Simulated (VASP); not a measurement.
Set up this calculation in VASP 6.6.1, as the native input.

```yaml
Task: relaxation of the atoms
Functional: PBE
Dispersion: D3
Potentials_or_basis: VASP PAW PBE potentials, release 64 (Pd, Ag)
Cutoff: 520 eV
k_mesh: 11 × 11 × 1
Occupations: gaussian, width 0.05 eV
Spin: no spin polarisation
Dipole_correction: yes
Atoms_held_fixed_from_0: "[0, 3, 1]"
Further_INCAR_settings: ALGO = Normal; EDIFF = 1e-06; IBRION = 2; EDIFFG = -0.01; NSW = 60
```

The structure of AgPd lies in POSCAR:

```
AgPd
1.0
    2.8238856325      0.0000000000      0.0000000000
   -1.4119428162      2.4455566951      0.0000000000
    0.0000000000      0.0000000000     26.5858883368
Pd Ag
3 3
Selective dynamics
Direct
    0.3333333333      0.6666666667      0.2821045475  F F F
    0.0000000000      0.0000000000      0.4564209095  F F F
    0.6666666667      0.3333333334      0.6307372715  T T T
    0.6666666667      0.3333333333      0.3692627285  F F F
    0.3333333334      0.6666666667      0.5435790905  T T T
    0.0000000000      0.0000000000      0.7178954525  T T T
```

The cell isn't the ideal one: the (0 0 1) slab of AgPd, cut from the database cell, not relaxed.

The input as run:

INCAR

```
SYSTEM = AgPd
  ALGO = Normal
  DIPOL = 0.5 0.5 0.500
  EDIFF = 1E-6
  EDIFFG = -0.01
  ENCUT = 520
  GGA = PE
  IBRION = 2
  IDIPOL = 3
  ISIF = 2
  ISMEAR = 0
  IVDW = 11
  LASPH = .True.
  LCHARG = .False.
  LDIPOL = .True.
  LREAL = .False.
  LWAVE = .False.
  NELM = 80
  NSW = 60
  PREC = Accurate
  SIGMA = 0.05
```

KPOINTS

```
k-points
0
Gamma
  11 11 1
  0 0 0
```

Potentials or basis: VASP PAW PBE potentials, release 64 (Pd, Ag).

Command:

```sh
$ cat potpaw_PBE.64/Pd/POTCAR potpaw_PBE.64/Ag/POTCAR > POTCAR
$ mpirun -np 1 vasp_std > vasp.out
```

It gave:

```
Energy gained by relaxing  : 0.7 meV/atom
Ionic steps                : 13
Band gap on the k mesh     : none (metal or under the smearing width)
Dispersion energy per atom : -0.438 eV
```

It took 8.5 min on 1 thread of Intel(R) Xeon(R) 6975P-C (Granite Rapids), on a shared host, peak memory 0.4 GiB.
